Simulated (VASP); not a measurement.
TeAs: equation of state with PBEsol

Crystal: TeAs.

```
CELL_PARAMETERS angstrom
0.00000 2.96767 2.96767
2.96767 0.00000 2.96767
2.96767 2.96767 0.00000
ATOMIC_POSITIONS crystal
Te 0.50000 0.50000 0.50000
As 0.00000 0.00000 0.00000
```

The cell comes from a database or a generator and needn't be the stable form of this composition.

- Program: VASP 6.6.1
- Task: equation of state
- Functional: PBEsol
- Potentials or basis: VASP PAW PBE potentials, release 64 (Te, As)
- Cutoff: 520 eV
- k mesh: 8 × 8 × 8
- Occupations: fermi-dirac, width 0.05 eV
- Spin: no spin polarisation
- Ladder: free
- Further INCAR settings: ALGO = Normal; EDIFF = 1e-07; NBANDS = 12

| Item | Value |
| --- | --- |
| Equilibrium volume | 25.09 Å³/atom |
| Bulk modulus | 72 GPa |
| Pressure derivative of the bulk modulus | 4.4 |

Energy against volume, from the lowest point:
```
volume (Å³/atom)  energy (meV/atom)
          24.568               2.57
          25.091               0.00
          25.614               2.35
          26.136               9.09
          26.659              19.76
          27.182              33.93
          27.705              51.22
```

All runs of the series together: 63 s on 1 thread of Intel(R) Xeon(R) Platinum 8488C (Sapphire Rapids), with other jobs on the host.

Caveat: the PAW data sets were made with another functional, which shifts forces and pressure a little. The run has no spin-orbit coupling, so splittings on Te are missing.
